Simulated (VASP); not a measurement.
# CsGeBr3 (R3m) in VASP: a series of runs

One crystal, CsGeBr3, is run at these levels: r2SCAN, TPSS, r2SCAN+D3(BJ); tasks: relaxation of cell and atoms.

Everything below comes from runs of VASP 6.6.1. Logs are shortened: lines on timing, memory, paths and dates and some standing lists are left out, and cuts for length are marked.

### Step 1. Starting point

Symmetry: R3m, No. 160, trigonal system. The conventional cell has a = 7.939 Å, b = 7.939 Å, c = 10.005 Å, α = 90.00°, β = 90.00°, γ = 120.00°. Cs (site symmetry 3m) has 12 Br at 3.97 to 4.09 Å as nearest neighbours. Around Br (site symmetry m) lie 1 Ge at 2.55 Å. Around Ge (site symmetry 3m) lie 3 Br at 2.55 Å.

The cell comes from a database or a generator and needn't be the stable form of this composition.

### Step 2. Relaxation of cell and atoms, r2SCAN

Input file INCAR:

```
SYSTEM = CsGeBr3
  PREC = Accurate
  ENCUT = 600
  EDIFF = 1E-6
  ISMEAR = 0
  SIGMA = 0.05
  LREAL = .FALSE.
  LASPH = .TRUE.
  NELM = 80
  ALGO = Normal
  ISIF = 3
  LWAVE = .FALSE.
  LCHARG = .FALSE.
  METAGGA = R2SCAN
  LMIXTAU = .TRUE.
  IBRION = 2
  NSW = 40
  EDIFFG = -0.01
```

Input file KPOINTS:

```
Automatic mesh
0
G
  5 5 5
  0 0 0
```

Input file POSCAR:

```
CsGeBr3
1.0
    3.9692828316      2.2916665113      3.3349688208
   -3.9692828316      2.2916665113      3.3349688208
    0.0000000000     -4.5833330226      3.3349688208
Cs Br Ge
1 3 1
Direct
    0.0013040400      0.0013040400      0.0013040400
    0.5054724600      0.0286681300      0.5054724600
    0.5054724600      0.5054724600      0.0286681300
    0.0286681300      0.5054724600      0.5054724600
    0.4770829100      0.4770829100      0.4770829100
```

Potentials or basis: VASP PAW PBE potentials, release 64 (Cs_sv, Br, Ge_d).

Command:

```
$ cat potpaw_PBE.64/Cs_sv/POTCAR potpaw_PBE.64/Br/POTCAR potpaw_PBE.64/Ge_d/POTCAR > POTCAR
$ mpirun -np 1 vasp_std > vasp.out
```

OUTCAR:

```text
SYSTEM = CsGeBr3
   PREC = Accurate
   ENCUT = 600
   EDIFF = 1E-6
   ISMEAR = 0
   LREAL = .FALSE.
   LASPH = .TRUE.
   NELM = 80
   ISIF = 3
   METAGGA = R2SCAN
   IBRION = 2
   NSW = 40
   EDIFFG = -0.01

 ion  position               nearest neighbor table
   1  0.001  0.001  0.001-
   2  0.505  0.029  0.505-   5 2.55
   3  0.505  0.505  0.029-   5 2.55
   4  0.029  0.505  0.505-   5 2.55
   5  0.477  0.477  0.477-   3 2.55   2 2.55   4 2.55

  LATTYP: Found a trigonal (rhomboedric) cell.
 ALAT       =     5.6682412292
 COS(alpha) =     0.0192519852

  Lattice vectors:

 A1 = (   3.9692828316,   2.2916665113,   3.3349688208)
 A2 = (  -3.9692828316,   2.2916665113,   3.3349688208)
 A3 = (   0.0000000000,  -4.5833330226,   3.3349688208)

Analysis of symmetry for initial positions (statically):
=====================================================================
 Subroutine PRICEL returns:
 Original cell was already a primitive cell.

 Routine SETGRP: Setting up the symmetry group for a
 trigonal (rhombohedral) supercell.

 Subroutine GETGRP returns: Found  6 space group operations
 (whereof  6 operations were pure point group operations)
 out of a pool of 12 trial point group operations.

The static configuration has the point symmetry C_3v.

Analysis of symmetry for dynamics (positions and initial velocities):
=====================================================================
 Subroutine PRICEL returns:
 Original cell was already a primitive cell.

 Routine SETGRP: Setting up the symmetry group for a
 trigonal (rhombohedral) supercell.

 Subroutine GETGRP returns: Found  6 space group operations
 (whereof  6 operations were pure point group operations)
 out of a pool of 12 trial point group operations.

The dynamic configuration has the point symmetry C_3v.

 Subroutine INISYM returns: Found  6 space group operations
 (whereof  6 operations are pure point group operations),
 and found     1 'primitive' translations

----------------------------------------------------------------------------------------

                                     Primitive cell

  volume of cell :     182.0147

  direct lattice vectors                    reciprocal lattice vectors
     3.969282832  2.291666511  3.334968821     0.125967340  0.072727278  0.099950959
    -3.969282832  2.291666511  3.334968821    -0.125967340  0.072727278  0.099950959
     0.000000000 -4.583333023  3.334968821     0.000000000 -0.145454555  0.099950959

  length of vectors
     5.668241229  5.668241229  5.668241229     0.176485756  0.176485756  0.176485756

  position of ions in fractional coordinates (direct lattice)
     0.001304040  0.001304040  0.001304040
     0.505472460  0.028668130  0.505472460
     0.505472460  0.505472460  0.028668130
     0.028668130  0.505472460  0.505472460
     0.477082910  0.477082910  0.477082910

  ion indices of the primitive-cell ions
   primitive index   ion index
                 1           1
                 2           2
                 3           3
                 4           4
                 5           5

----------------------------------------------------------------------------------------

 KPOINTS: Automatic mesh

Automatic generation of k-mesh.
 Grid dimensions read from file:
 generate k-points for:    5    5    5

 Generating k-lattice:

  Cartesian coordinates                     Fractional coordinates (reciprocal lattice)
     0.025193468  0.014545456  0.019990192     0.200000000 -0.000000000  0.000000000
    -0.025193468  0.014545456  0.019990192    -0.000000000  0.200000000  0.000000000
     0.000000000 -0.029090911  0.019990192     0.000000000  0.000000000  0.200000000

  Length of vectors
     0.035297151  0.035297151  0.035297151

  Shift w.r.t. Gamma in fractional coordinates (k-lattice)
     0.000000000  0.000000000  0.000000000

 Subroutine IBZKPT returns following result:
 ===========================================

 Found     19 irreducible k-points:

 Following reciprocal coordinates:
            Coordinates               Weight
  0.000000  0.000000  0.000000      1.000000
  0.200000  0.000000 -0.000000      6.000000
  0.400000  0.000000 -0.000000      6.000000
  0.200000  0.200000 -0.000000      6.000000
  0.400000  0.200000  0.000000     12.000000
 -0.400000  0.200000  0.000000     12.000000
[... 11 lines left out ...]
  0.400000  0.400000  0.400000      2.000000
 -0.400000  0.400000  0.400000      6.000000
   k-points           NKPTS =     19   k-points in BZ     NKDIM =     19   number of bands    NBANDS=     26
   number of dos      NEDOS =    301   number of ions     NIONS =      5
   total plane-waves  NPLWV = 110592
   dimension x,y,z NGX =    48 NGY =   48 NGZ =   48
   dimension x,y,z NGXF=    96 NGYF=   96 NGZF=   96
   ions per type =               1   3   1
   NGX,Y,Z   is equivalent  to a cutoff of  14.08, 14.08, 14.08 a.u.
   NGXF,Y,Z  is equivalent  to a cutoff of  28.16, 28.16, 28.16 a.u.
 SYSTEM =  CsGeBr3
   PREC   = accura    normal or accurate (medium, high low for compatibility)
   ISTART =      0    job   : 0-new  1-cont  2-samecut
   ICHARG =      2    charge: 1-file 2-atom 10-const
   ISPIN  =      1    spin polarized calculation?
   LNONCOLLINEAR =      F non collinear calculations
   LSORBIT =      F    spin-orbit coupling
   LASPH  =      T    aspherical Exc in radial PAW
   ENCUT  =  600.0 eV  44.10 Ry    6.64 a.u.  11.32 11.32 11.32*2*pi/ulx,y,z
   NELM   =     80;   NELMIN=  2; NELMDL= -5     # of ELM steps
   EDIFF  = 0.1E-05   stopping-criterion for ELM
   LREAL  =      F    real-space projection
   EDIFFG = -.1E-01   stopping-criterion for IOM
   NSW    =     40    number of steps for IOM
   IBRION =      2    ionic relax: 0-MD 1-quasi-New 2-CG
   NFREE  =      1    steps in history (QN), initial steepest desc. (CG)
   ISIF   =      3    stress and relaxation
   ISYM   =      2    0-nonsym 1-usesym 2-fastsym
   POTIM  = 0.5000    time-step for ionic-motion
   TEBEG  =    0.0;   TEEND  =   0.0 temperature during run
   PSTRESS=    0.0 pullay stress
   NELECT =      44.0000    total number of electrons
   NUPDOWN=      -1.0000    fix difference up-down
   EMIN   =  10.00;   EMAX   =-10.00  energy-range for DOS
   EFERMI =   0.00;   METHOD = LEGACY
   ISMEAR =     0;   SIGMA  =   0.05  broadening in eV -4-tet -1-fermi 0-gaus
   EFERMI_NEDOS =   21; number of points for ismear=-14 and -15
   IALGO  =     38    algorithm
   IMIX   =      4    mixing-type and parameters
     AMIX     =   0.40;   BMIX     =  1.00
     AMIX_MAG =   1.60;   BMIX_MAG =  1.00
  volume/ion in A,a.u.               =      36.40       245.66
  Fermi-wavevector in a.u.,A,eV,Ry     =   1.019820  1.927181 14.150508  1.040033
  Thomas-Fermi vector in A             =   2.153355
   LORBIT       =      0    0 simple, 1 ext, 2 COOP (PROOUT), +10 PAW based schemes
   METAGGA = R2SCAN    functional components
   LHFCALC =     F    Hartree Fock is set to
   AEXX    =    0.0000 exact exchange contribution
   IVDW    =     0    specifies the selected vdW correction
   LEPSILON=     F    determine dielectric tensor
   LRPA    =     F    only Hartree local field effects (RPA)
 conjugate gradient relaxation of ions
 non-spin polarized calculation
 Gauss-broadening in eV      SIGMA  =   0.05
  energy-cutoff  :      600.00
  volume of cell :      182.01
 maximum number of plane-waves:      6092
 NGX is ok and might be reduce to    48
   NGX = 23   NGY = 23   NGZ = 23

--------------------------------------- Ionic step        1  -------------------------------------------

 number of electron      43.9999998 magnetization

 Free energy of the ion-electron system (eV)
  ---------------------------------------------------
  ext. energy  EPLUGINS =         0.00000000
  ---------------------------------------------------
  free energy    TOTEN  =       -84.89311434 eV

  energy without entropy =      -84.89311434  energy(sigma->0) =      -84.89311434

------------------------ aborting loop because EDIFF is reached ----------------------------------------

  FORCE on cell =-STRESS in cart. coord.  units (eV):
  Direction    XX          YY          ZZ          XY          YZ          ZX
  --------------------------------------------------------------------------------------
  -------------------------------------------------------------------------------------
  Total       -0.0636480     -0.0636480      0.0465925      0.0000000      0.0000000      0.0000000
  in kB       -0.5602591     -0.5602591      0.4101289      0.0000000      0.0000000      0.0000000
  external PRESSURE =      -0.2367964 kB  Pullay stress =       0.0000000 kB

 VOLUME and BASIS-vectors are now :
 -----------------------------------------------------------------------------
  energy-cutoff  :      600.00
  volume of cell :      182.01
      direct lattice vectors                 reciprocal lattice vectors
     3.969282832  2.291666511  3.334968821     0.125967340  0.072727278  0.099950959
    -3.969282832  2.291666511  3.334968821    -0.125967340  0.072727278  0.099950959
     0.000000000 -4.583333023  3.334968821     0.000000000 -0.145454555  0.099950959
[... 79 lines left out ...]
 POSITION                                       TOTAL-FORCE (eV/Angst)
 -----------------------------------------------------------------------------------
      0.00000      0.00000      0.01334         0.000000     -0.000000      0.003017
      1.88951     -1.09091      3.46970        -0.001603      0.000926     -0.003737
      0.00000      2.18182      3.46970         0.000000     -0.001852     -0.003737
     -1.88951     -1.09091      3.46970         0.001603      0.000926     -0.003737
      0.00000      0.00000      4.77664         0.000000     -0.000000      0.008194
 -----------------------------------------------------------------------------------
    total drift:                               -0.000000      0.000007     -0.007779

  FREE ENERGIE OF THE ION-ELECTRON SYSTEM (eV)
  ---------------------------------------------------
  free  energy   TOTEN  =       -84.8932566860 eV

  energy  without entropy=      -84.8932566860  energy(sigma->0) =      -84.89325669

--------------------------------------- Ionic step        4  -------------------------------------------

 number of electron      43.9999998 magnetization

 Free energy of the ion-electron system (eV)
  ---------------------------------------------------
  ext. energy  EPLUGINS =         0.00000000
  ---------------------------------------------------
  free energy    TOTEN  =       -84.89332586 eV

  energy without entropy =      -84.89332586  energy(sigma->0) =      -84.89332586

 E-fermi :   0.9156     XC(G=0):  -8.3357

 val. band max:        0.6199383246   @ k =  -0.4000   0.4000   0.4000
 cond. band min:       3.1292368995   @ k =  -0.4000   0.4000   0.4000
 fundamental gap:      2.5092985749
 Fermi energy:         0.9156045017

 k-point     1 :       0.0000    0.0000    0.0000
  band No.  band energies     occupation
      1     -24.4501      2.00000
      2     -24.4501      2.00000
      3     -24.4211      2.00000
      4     -24.4211      2.00000
      5     -24.4062      2.00000
      6     -20.9622      2.00000
[... 18 lines left out ...]
     25       5.4299      0.00000
     26       5.7109      0.00000
[... 542 lines left out ...]
 POSITION                                       TOTAL-FORCE (eV/Angst)
 -----------------------------------------------------------------------------------
      0.00000      0.00000      0.01358         0.000000     -0.000000      0.002681
      1.88882     -1.09051      3.47303        -0.002164      0.001250     -0.001220
      0.00000      2.18103      3.47303         0.000000     -0.002499     -0.001220
     -1.88882     -1.09051      3.47303         0.002164      0.001250     -0.001220
      0.00000      0.00000      4.78172         0.000000     -0.000000      0.000980
 -----------------------------------------------------------------------------------
    total drift:                               -0.000000      0.000006     -0.007506

  FREE ENERGIE OF THE ION-ELECTRON SYSTEM (eV)
  ---------------------------------------------------
  free  energy   TOTEN  =       -84.8933258557 eV

  energy  without entropy=      -84.8933258557  energy(sigma->0) =      -84.89332586

 reached required accuracy - stopping structural energy minimisation
```

It took 11 min on 1 thread of Intel Xeon Platinum 8488C (Sapphire Rapids), shared host; peak memory 0.44 GiB.

What came out:

* Free energy: -84.8933 eV
* Relaxed volume: 36.38 Å³/atom
* Relaxed cell: a = 5.667 Å, b = 5.667 Å, c = 5.667 Å, α = 88.78°, β = 88.78°, γ = 88.78°
* Space group after relaxing (to 0.05 Å): R3m (No. 160)
* Energy gained by relaxing: 0.0 meV/atom
* Ionic steps: 4
* Pressure after relaxing: 0.0 GPa
* Band gap on the k mesh: 2.51 eV, direct

Forces on the atoms (eV/Å):
```
Cs   0.000  0.000  0.003
Br  -0.002  0.001 -0.001
Br   0.000 -0.002 -0.001
Br   0.002  0.001 -0.001
Ge   0.000  0.000  0.001
```

The path:
| step | energy change (eV) | largest force (eV/Å) | pressure (GPa) | volume (Å³) |
| --- | --- | --- | --- | --- |
| 1 | 0.0000 | 0.0152 | -0.02 | 182.01 |
| 2 | -0.0001 | 0.0083 | 0.01 | 181.87 |
| 3 | -0.0001 | 0.0082 | 0.04 | 181.77 |
| 4 | -0.0002 | 0.0028 | 0.02 | 181.91 |

Final structure:
```
CELL_PARAMETERS angstrom
3.96466 2.28900 3.34089
-3.96466 2.28900 3.34089
0.00000 -4.57800 3.34089
ATOMIC_POSITIONS crystal
Cs 0.00135 0.00135 0.00135
Br 0.50532 0.02891 0.50532
Br 0.50532 0.50532 0.02891
Br 0.02891 0.50532 0.50532
Ge 0.47709 0.47709 0.47709
```

Caveat: the PAW data sets were made with another functional, which shifts forces and pressure a little; spin-orbit coupling is left out, which moves the levels of the heavy elements; an odd mesh through Γ misses points on the zone boundary, where band edges often lie. r2SCAN opens gaps a little over a GGA but as a rule still falls short of measured ones.

[end of part 1 of 2]
